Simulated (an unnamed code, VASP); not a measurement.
# Ru (Ruthenium): VASP beside the unnamed code

Wanted: the spread between two codes on one cell, functional and k mesh. The structure shown is the end of the unnamed-code relaxation below.

Program: the unnamed code. Level of theory: plane waves, with VASP 6.6.1 beside it; LDA. Results are calculated unless marked as measured.

**1. The structure**

It takes space group P6_3/mmc (No. 194, hexagonal). Conventional cell: a = 2.579 Å, b = 2.579 Å, c = 4.090 Å, α = 90.00°, β = 90.00°, γ = 120.00°. Nearest to Ru lie 12 Ru at 2.53 to 2.58 Å.

**2. The unnamed code: relaxation, LDA**

The unnamed code runs on its PAW soft_1 files.

This run makes the geometry at which the two programs are then compared.

The input, input.yaml:

```yaml
crystal:
  lattice:
    - [2.5796804495, 0.0, 0.0]
    - [-1.2898402248, 2.2340688029, 0.0]
    - [0.0, 0.0, 4.0873889582]
  atoms:
    - { symbol: Ru, position: [0.3333333333, 0.6666666667, 0.25] }
    - { symbol: Ru, position: [0.6666666667, 0.3333333333, 0.75] }
kpoints:
  mp_grid: { grid: [18, 18, 12] }
hamiltonian:
  xc: lda
  pseudopotentials: { kind: paw, paw: { folder: soft_1 }, xc_functional: pbe }
scf:
  occupations: { method: methfessel_paxton, width: 0.2 }
output:
  forces: true
  stress: true
  eigenvalues: true
relax:
  adjacent_minimum: "off"
  f_tol: 0.001
  max_steps: 60
  cell: { stress_tol: 0.01, fix: [volume] }
```

Launch:

```console
$ dft run input.yaml --threads 4 --pin off --max-ram 10240MiB --backend cpu --events-out ev --progress --plain --runs-dir out
```

Numbers of over 12 decimals in the logs are rounded to 6 here.

Output:

```text
Engine: dft, x86_64-unknown-linux-gnu
Pseudopotentials: kind: paw
Pseudopotential: Ru, paw, valence charge 16, recommended cutoff 420 eV (normal), soft_1/Ru.paw
Functional definition: SPW92
  exchange = slater_x
  correlation = pw_c
Crystal: 2 atoms, lattice volume = 23.556 Å³
Basis set: ecut = 420 eV, 463 PW (Γ)
Bands: 20, of which v1, the nominal top of the filled ones, is band 16 counted from 1 (15 counted from 0)
Symmetry: 24 space group operations
Space group: P63/mmc (ITA 194), of the structure as read, at distance tolerance 2.9e-5 Å
k-points: 259 of 3888
Non-local potential: Ru, projectors of the file, l = 0: 3, l = 1: 2, l = 2: 2, l = 3: 1
PAW form: soft (Blöchl's): semilocal exchange-correlation on the pseudo side does not see the compensation charge
PAW frozen core: Ru, regenerated for the run's functional, and the local potential with it (the file was generated under x = pbe(κ = 0.804, μ = 0.219515), c = pbe(β = 0.066725))
PAW one-centre angular grid: Ru, 590 points (default); XC on 64 Gauss nodes
Initial density: superposition of atomic densities (chi_scale 0.1, normalization cell)
Initial wavefunctions: pseudopotential atomic-orbital guess
Functional: x = slater, c = lda
SCF iter   1: F=—  HF=-11517.559610 eV  |F-HF|=—  |Δ(HF+E_count)|=         —  Δρ=1.30e-1  dr2=3.42e0  ethr=3.10e-3  ⟨swp⟩=5.0  Hψ=20415  notcnv=0
preconditioner: auto → none  [metal: Δε(μ)=0.022 eV  Ē_g=7.382 eV  σ=0.200 eV  W_gap=0.09  n_scr=8 (ndim 8)  ℏωp=30.6 eV  f_vac=0.000  D(μ)=1.30/eV (n_scr^D=10)  sad-step TF]
SCF iter   2: F=—  HF=-11516.648954 eV  |F-HF|=—  |Δ(HF+E_count)|=   9.11e-1  S|Δr|=    0.00e0  Δρ=6.96e-2  dr2=9.60e-1  ethr=3.10e-3  ⟨swp⟩=2.3  Hψ=10200  notcnv=0  defer=35
SCF iter   3: F=—  HF=-11516.296797 eV  |F-HF|=—  |Δ(HF+E_count)|=   3.52e-1  S|Δr|=    0.00e0  Δρ=3.63e-3  dr2=1.34e-3  ethr=3.00e-3  ⟨swp⟩=2.0  Hψ=8149  notcnv=0  defer=35
SCF iter   4: F=—  HF=-11516.297831 eV  |F-HF|=—  |Δ(HF+E_count)|=   1.03e-3  S|Δr|=    0.00e0  Δρ=4.22e-4  dr2=2.11e-5  ethr=4.18e-6  ⟨swp⟩=2.1  Hψ=10996  notcnv=0  defer=29
SCF iter   5: F=—  HF=-11516.297838 eV  |F-HF|=—  |Δ(HF+E_count)|=   6.86e-6  S|Δr|=    0.00e0  Δρ=8.12e-5  dr2=1.08e-6  ethr=6.59e-8  ⟨swp⟩=2.3  Hψ=8047  notcnv=0  defer=29
SCF iter   6: F=-11516.297837 eV  HF=-11516.297837 eV  |F-HF|=3.06e-8  |Δ(HF+E_count)|=   3.72e-7  S|Δr|=    0.00e0  Δρ=1.80e-5  dr2=4.02e-8  ethr=3.13e-10  ⟨swp⟩=6.5  Hψ=24086  notcnv=0
SCF 1 converged in 6 iterations: F = -11516.297837 eV  dr2 = 4.02e-8
  greatest PAW one-centre occupation: 1.000 electrons in one spin orbital (limit 2), on the Ru atom at site 1 (counted from 0), in its partial waves of l = 0
relax step   1: F+E_penalty+E_count = -11516.29783735 eV  Δ(F+E_penalty+E_count) = +0.000e0 eV  max|allowed force component| = 2.776e-17 eV/Å  Δτ_max = 0.0000 Å  P = +49.619 GPa  Ω = 23.556 Å³  fix = [volume]  reactions: volume +49.619 GPa  (6 SCF iters, dr2 threshold 1.00e-7 eV, accepted)
[...]
relax step   2: F+E_penalty+E_count = -11516.29785283 eV  Δ(F+E_penalty+E_count) = -1.548e-5 eV  max|allowed force component| = 3.238e-17 eV/Å  Δτ_max = 0.0000 Å  P = +49.600 GPa  Ω = 23.556 Å³  energy of the carried Pulay correction = -1.124e-6 eV  fix = [volume]  reactions: volume +49.600 GPa  (2 SCF iters, dr2 threshold 2.00e-7 eV, accepted)
[...]
relax step   3: F+E_penalty+E_count = -11516.29785818 eV  Δ(F+E_penalty+E_count) = -5.348e-6 eV  max|allowed force component| = 3.701e-17 eV/Å  Δτ_max = 0.0000 Å  P = +49.606 GPa  Ω = 23.556 Å³  energy of the carried Pulay correction = -7.605e-7 eV  fix = [volume]  reactions: volume +49.606 GPa  (2 SCF iters, dr2 threshold 8.13e-8 eV, accepted)
[...]
relax step   4: F+E_penalty+E_count = -11516.29785681 eV  Δ(F+E_penalty+E_count) = +1.370e-6 eV  max|allowed force component| = 4.163e-17 eV/Å  Δτ_max = 0.0000 Å  P = +49.606 GPa  Ω = 23.556 Å³  fix = [volume]  reactions: volume +49.606 GPa  stress off target by 1.11e-3 GPa on what of the cell is left free  SCF on the basis re-selected at this cell (its energy is not comparable with the rows above)  (5 SCF iters)
basis re-selected at this cell: Δ(F+E_penalty+E_count) = +1.370e-6 eV, ΔP = -0.000 GPa vs the last step (what re-selecting the basis moved, of the pressure what is left beyond the Pulay correction that the steps carried, after the strain that the cell walked since its last selection, with what the two solves' SCF thresholds leave and, on support functions, any second-order correction that the steps lacked; it is no m [...]
SCF converged after 5 iterations
Stability not checked: this state was not tested for a lower state beside it, because cold or Methfessel-Paxton smearing, or corrected tetrahedra, fill the levels in a way that the test cannot read (fill_not_monotonic; see scf.lower_state_search)
Free energy (F): -11516.297857 eV
Harris-Foulkes:  -11516.297857 eV  (|F-HF|=0.00e0)
Internal energy: -11516.298472 eV  (E = F + TS)
E sigma→0 (E₀):  -11516.298010 eV
Entropy (-TS):   0.000615 eV (0.307 meV/atom)
Fermi energy:    27.376219 eV
--- Per-component energies (eV) ---
  E_band       = 3.926807
  E_kinetic    = 935.546145
  E_local      = -2253.189606  (includes V_loc(G=0)·N_el)
  E_nonlocal   = 837.718987
  E_hartree    = 750.074404
  E_xc         = -343.612602
  E_vxc        = -436.294346  (∫ρ·V_xc dr)
  E_paw        = -6765.213537  (= ΣΔE_a)
  E_vpaw       = -580.004359  (= ΣTr[D̂ρ^β])
  E_aug_tail   = 0.001181  (compensation charges beyond the density's cutoff)
  E_ewald      = -4678.766814
  E_core_change = 1.143369  (= ΣΔE_core)
  E_smearing   = 0.000615  (= −TS)
  E_closure    = -0.000000  (closes the sum)
  Σ components = -11516.297857   (vs F -11516.297857, Δ=0.00e0)
--- Forces (eV/Å), atoms counted from 1 ---
  atom   1  Ru     0.00000000     0.00000000    -0.00000000
  atom   2  Ru    -0.00000000    -0.00000000     0.00000000
  max |Σ_I F_I| component: 1.85e-17 eV/Å
--- Stress (GPa, compression-positive) ---
       49.605422       0.000000       0.000000
        0.000000      49.605422      -0.000000
        0.000000      -0.000000      49.607091
  P = ⅓ Tr σ = 49.6060 GPa (496.060 kbar)
--- Band table (eV; the first three rows and the last of 259) ---
  k-point 0: bands = [... 12 lower, 24.3312, 24.9835, 24.9835, 25.6599, 25.6599, 28.8328, 28.8328, 28.8689]
  k-point 1: bands = [... 12 lower, 24.2834, 24.9250, 24.9250, 25.7954, 25.7954, 28.5832, 28.8442, 28.8442]
  k-point 2: bands = [... 12 lower, 24.1524, 24.7668, 24.7668, 26.1403, 26.1403, 27.8355, 28.8570, 28.8570]
  k-point 258: bands = [... 12 lower, 24.1617, 24.1617, 25.8557, 25.8557, 28.8989, 28.8989, 37.2186, 37.2186]
--- Relaxed structure (3 steps of the walk, 3 accepted, 1 SCFs on fresh bases) ---
  F+E_penalty+E_count = -11516.29785681 eV   max|allowed force component| = 4.163e-17 eV/Å   (the final SCF, on the basis selected at the relaxed cell)
  cell:  # Å, volume = 23.5564 Å³
    - [2.579010, 2.8860089227827714e-11, 0]
    - [-1.289505, 2.233488, 0]
    - [0, 0, 4.089515]
  atoms:
    - { symbol: Ru, position: [0.333333, 0.666667, 0.250000] }
    - { symbol: Ru, position: [0.666667, 0.333333, 0.750000] }
```

It took 2.2 s on 4 threads of AMD EPYC 9B45 (Zen 5), shared host; peak memory 0.47 GiB.

Reading the cycles: dr2 is the Hartree energy of the density residual (eV), the measure of convergence; HF is the Harris–Foulkes estimate of the energy, which meets the free energy F at convergence.

**3. VASP: single point, LDA, pair 1**

The same cell, functional (in two slightly different forms), mesh and smearing now go to VASP, with its own data sets.

Lines of VASP's logs that name or quote its potential files are left out.

The input, INCAR:

```
SYSTEM = Ru
PREC = Accurate
ENCUT = 500
EDIFF = 1E-06
NELM = 120
ISMEAR = 1
SIGMA = 0.2
LREAL = .FALSE.
ALGO = Normal
GGA = PW92
NBANDS = 20
LASPH = .TRUE.
LORBIT = 11
LWAVE = .FALSE.
LCHARG = .FALSE.
ISIF = 2
GGA_COMPAT = .FALSE.
KPAR = 2
```

The input, POSCAR:

```
Ru
1.0
    2.5790098788      0.0000000000      0.0000000000
   -1.2895049394      2.2334880716      0.0000000000
    0.0000000000      0.0000000000      4.0895147660
Ru
2
Direct
    0.3333333334      0.6666666668      0.2500000000
    0.6666666668      0.3333333334      0.7500000000
```

The input, KPOINTS:

```
Automatic mesh
0
Gamma
18 18 12
0 0 0
```

The projector-augmented-wave data sets are Ru_pv (LDA family, release 64).

Launch:

```console
$ mpirun -np 2 vasp_std
```

Output:

```text
[banner, memory and clock lines left out]
running    2 mpi-ranks, on    1 nodes
 distrk:  each k-point on    1 cores,    2 groups
 distr:  one band on    1 cores,    1 groups

 POSCAR found type information on POSCAR Ru
 POSCAR found :  1 types and       2 ions
|                                                                             |
|               ----> ADVICE to this user running VASP <----                  |
|                                                                             |
|     You enforced a specific xc type in the INCAR file but a different       |
|     [... a line on the potential file left out ...]
|     I HOPE YOU KNOW WHAT YOU ARE DOING!                                     |
|                                                                             |

 LDA part: xc-table for (Slater(with rela. corr.)+PW92), standard interpolation
 POSCAR, INCAR and KPOINTS ok, starting setup
 FFT: planning ... GRIDC
 FFT: planning ... GRID_SOFT
 FFT: planning ... GRID
 WAVECAR not read
 entering main loop
       N       E                     dE             d eps       ncg     rms          rms(c)
DAV:   1     0.283586290373E+03    0.28359E+03   -0.17280E+04 10400   0.155E+03
DAV:   2    -0.162136821810E+02   -0.29980E+03   -0.29098E+03 10616   0.464E+02
DAV:   3    -0.222347339841E+02   -0.60211E+01   -0.59777E+01 11948   0.737E+01
DAV:   4    -0.222816437047E+02   -0.46910E-01   -0.46807E-01 12932   0.620E+00
DAV:   5    -0.222823028469E+02   -0.65914E-03   -0.65366E-03 11428   0.661E-01    0.259E+01
DAV:   6    -0.211346622276E+02    0.11476E+01   -0.24309E+00 11912   0.156E+01    0.904E+00
DAV:   7    -0.210122325100E+02    0.12243E+00   -0.49543E-01 11608   0.571E+00    0.155E+00
DAV:   8    -0.210012181657E+02    0.11014E-01   -0.37566E-02 11352   0.219E+00    0.278E-01
DAV:   9    -0.210003514747E+02    0.86669E-03   -0.13857E-03 11716   0.445E-01    0.310E-02
DAV:  10    -0.210003750133E+02   -0.23539E-04   -0.34629E-05 11568   0.587E-02    0.108E-02
DAV:  11    -0.210003735364E+02    0.14769E-05   -0.67245E-06 11344   0.275E-02    0.145E-03
DAV:  12    -0.210003735578E+02   -0.21397E-07   -0.40218E-08  6440   0.224E-03
   1 F= -.21000374E+02 E0= -.21000571E+02  d E =0.593308E-03
```

Parts of OUTCAR (step 3):

```text
ion  position               nearest neighbor table
   1  0.333  0.667  0.250-   2 2.53   2 2.53   2 2.53   2 2.53   2 2.53   2 2.53
   2  0.667  0.333  0.750-   1 2.53   1 2.53   1 2.53   1 2.53   1 2.53   1 2.53

  LATTYP: Found a hexagonal cell.
 ALAT       =     2.5790098788
 C/A-ratio  =     1.5856917803

 Subroutine GETGRP returns: Found 24 space group operations
 (whereof 12 operations were pure point group operations)

The static configuration has the point symmetry D_3d.
 The point group associated with its full space group is D_6h.

 Found    259 irreducible k-points:

   k-points           NKPTS =    259   k-points in BZ     NKDIM =    259   number of bands    NBANDS=     20

   dimension x,y,z NGX =    20 NGY =   20 NGZ =   30
   dimension x,y,z NGXF=    40 NGYF=   40 NGZF=   60

   ENCUT  =  500.0 eV  36.75 Ry    6.06 a.u.   4.70  4.70  7.46*2*pi/ulx,y,z

   NELECT =      28.0000    total number of electrons

 k-points in reciprocal lattice and weights: Automatic mesh
   0.00000000  0.00000000  0.00000000       0.000
   0.05555556  0.00000000  0.00000000       0.002
   0.11111111  0.00000000  0.00000000       0.002
   0.16666667  0.00000000  0.00000000       0.002
   0.22222222  0.00000000  0.00000000       0.002
   0.27777778  0.00000000  0.00000000       0.002
   0.33333333  0.00000000  0.00000000       0.002
   0.38888889  0.00000000  0.00000000       0.002
   0.44444444  0.00000000  0.00000000       0.002
[...]
0.33333333  0.27777778  0.50000000       0.003
   0.33333333  0.33333333  0.50000000       0.001

 average (electrostatic) potential at core
       1 -64.8224       2 -64.8224

 E-fermi :  15.5018

 k-point     1 :       0.0000    0.0000    0.0000
  band No.  band energies     occupation
    ...
     11      12.4542      2.00000
     12      13.1079      2.00000
     13      13.1079      2.00000
     14      13.7839      2.00000
     15      13.7839      2.00000
     16      16.9558     -0.00000
     17      16.9558     -0.00000
     18      17.0140     -0.00000
     19      25.3530      0.00000
     20      25.3571      0.00000

 k-point     2 :       0.0556    0.0000    0.0000
  band No.  band energies     occupation
    ...
     11      12.7223      2.00000
     12      13.0420      2.00000
     13      13.2143      2.00000
     14      13.6389      2.00000
     15      13.6919      2.00000
     16      15.6727     -0.00552
     17      17.0173     -0.00000
     18      18.4754     -0.00000
     19      25.3530      0.00000
     20      25.3570      0.00000

 k-point     3 :       0.1111    0.0000    0.0000
  band No.  band energies     occupation
    ...
     12      13.1225      2.00000
     13      13.1331      2.00000
     14      13.4484      2.00000
     15      13.5283      2.00000
     16      14.7130      2.00000
     17      17.1728     -0.00000
     18      20.0602      0.00000
     19      25.3530      0.00000
     20      25.3571      0.00000

  Total        7.4559300      7.4559300      7.4716095     -0.0000000      0.0000000     -0.0000000
  in kB      507.1121114    507.1121114    508.1785443     -0.0000000      0.0000000     -0.0000000
  external PRESSURE =     507.4675891 kB  Pullay stress =       0.0000000 kB

  energy-cutoff  :      500.00
  volume of cell :       23.56
      direct lattice vectors                 reciprocal lattice vectors
     2.579009879  0.000000000  0.000000000     0.387745704  0.223865086  0.000000000
    -1.289504939  2.233488072  0.000000000     0.000000000  0.447730173  0.000000000
     0.000000000  0.000000000  4.089514766     0.000000000  0.000000000  0.244527788

 POSITION                                       TOTAL-FORCE (eV/Angst)
 -----------------------------------------------------------------------------------
      0.00000      1.48899      1.02238         0.000000     -0.000000      0.000000
      1.28950      0.74450      3.06714        -0.000000      0.000000      0.000000
 -----------------------------------------------------------------------------------
    total drift:                               -0.000000     -0.000000      0.000000

  FREE ENERGIE OF THE ION-ELECTRON SYSTEM (eV)
  ---------------------------------------------------
  free  energy   TOTEN  =       -21.0003735578 eV

  energy  without entropy=      -21.0009668658  energy(sigma->0) =      -21.00057133

 total charge
# of ion       s       p       d       tot
------------------------------------------
    1        0.469   6.414   6.145  13.027
    2        0.469   6.414   6.145  13.027
--------------------------------------------------
tot          0.938  12.828  12.289  26.055

[... 3 further parts left out ...]
```

The run ends at a pressure of 50.75 GPa.

**4. Comparison**

Known differences besides the potentials themselves: the data sets hold 32 valence electrons in the unnamed code (on its PAW soft_1 files) and 28 in VASP; the cutoff is 420 eV in the unnamed code and 500 eV in VASP; VASP's log shows a relativistic correction to its local exchange, the unnamed code's none; the unnamed code's pressure holds a Pulay correction, VASP's none. Total energies have different zeros and are not compared.

Both answers:

| quantity | unnamed code | VASP | difference |
| --- | --- | --- | --- |
| pressure (GPa) | 49.61 | 50.75 | -1.14 |

**5. The unnamed code: relaxation, LDA**

This run makes the geometry at which the two programs are then compared. The cell compared in this pair holds 24.08 Å³, against 23.56 Å³ for the pair before.

The structure compared here is the end of the unnamed-code relaxation.

Edit input.yaml of step 2 so:

```diff
@@ -2,5 +2,5 @@
   lattice:
-    - [2.5796804495, 0.0, 0.0]
-    - [-1.2898402248, 2.2340688029, 0.0]
-    - [0.0, 0.0, 4.0873889582]
+    - [2.5993511768, 0.0, 0.0]
+    - [-1.2996755884, 2.2511041525, 0.0]
+    - [0.0, 0.0, 4.1152213034]
   atoms:
```

Launch:

```console
$ dft run input.yaml --threads 4 --pin off --max-ram 10240MiB --backend cpu --events-out ev --progress --plain --runs-dir out
```

Output:

```text
[...]
Crystal: 2 atoms, lattice volume = 24.080 Å³
Basis set: ecut = 420 eV, 463 PW (Γ)
Bands: 20, of which v1, the nominal top of the filled ones, is band 16 counted from 1 (15 counted from 0)
Symmetry: 24 space group operations
[...]
k-points: 259 of 3888
[...]
k-point 258: bands = [... 12 lower, 23.5253, 23.5253, 25.1992, 25.1992, 28.1370, 28.1370, 36.2604, 36.2604]
--- Relaxed structure (3 steps of the walk, 3 accepted, 1 SCFs on fresh bases) ---
[...]
cell:  # Å, volume = 24.0798 Å³
    - [2.598649, 0, 0]
    - [-1.299325, 2.250496, 0]
    - [0, 0, 4.117444]
  atoms:
    - { symbol: Ru, position: [0.333333, 0.666667, 0.250000] }
    - { symbol: Ru, position: [0.666667, 0.333333, 0.750000] }
[key lines of the parts left out:]
SCF converged after 5 iterations
Free energy (F): -11516.439453 eV
Fermi energy:    26.662927 eV
P = ⅓ Tr σ = 37.2887 GPa (372.887 kbar)
```

Elapsed: 2.2 s, on 4 threads of AMD EPYC 9B45 (Zen 5), shared host; peak memory 0.47 GiB.

**6. VASP: single point, LDA, pair 2**

The same cell, functional (in two slightly different forms), mesh and smearing now go to VASP, with its own data sets.

INCAR is that of step 3.

The input, POSCAR:

```
Ru
1.0
    2.5986493694      0.0000000000      0.0000000000
   -1.2993246847      2.2504963694      0.0000000000
    0.0000000000      0.0000000000      4.1174443682
Ru
2
Direct
    0.3333333334      0.6666666668      0.2500000000
    0.6666666668      0.3333333334      0.7500000000
```

KPOINTS is that of step 3.

Launch:

```console
$ mpirun -np 2 vasp_std
```

Output:

```text
[banner, memory and clock lines left out]
running    2 mpi-ranks, on    1 nodes
[...]
[... a notice as in an earlier step ...]

 LDA part: xc-table for (Slater(with rela. corr.)+PW92), standard interpolation
 POSCAR, INCAR and KPOINTS ok, starting setup
[...]
entering main loop
       N       E                     dE             d eps       ncg     rms          rms(c)
DAV:   1     0.282528317137E+03    0.28253E+03   -0.17373E+04 10384   0.155E+03
DAV:   2    -0.164823781788E+02   -0.29901E+03   -0.29032E+03 10604   0.462E+02
DAV:   3    -0.224147465634E+02   -0.59324E+01   -0.58960E+01 11908   0.732E+01
DAV:   4    -0.224614403823E+02   -0.46694E-01   -0.46605E-01 12964   0.616E+00
[...]
DAV:  10    -0.211457949476E+02   -0.24483E-04   -0.57614E-05 11732   0.741E-02    0.167E-02
DAV:  11    -0.211457918449E+02    0.31027E-05   -0.14857E-05 11272   0.402E-02    0.183E-03
DAV:  12    -0.211457918607E+02   -0.15766E-07   -0.72969E-08  6724   0.324E-03
   1 F= -.21145792E+02 E0= -.21145996E+02  d E =0.611281E-03
```

Hardware: 2 MPI ranks of Intel Xeon Platinum 8259CL at 2.50GHz (Skylake/Cascade Lake), shared host.

(Continued in part 2 of 2.)

[Lines on the potential files, build, host, timing and source positions are cut from VASP's logs without a mark.]

[Logs are printed without paths, hosts, clocks, repeated set-up lines and the standing remarks that a program may print on its own settings, such as how far it seeks lower states.]

[Hosts, paths, dates, database ids (printed as entryN), source tags and the programs' standing remarks are cut or masked in the printed files.]

[VASP runs that did not converge can be left out without a line of their own.]
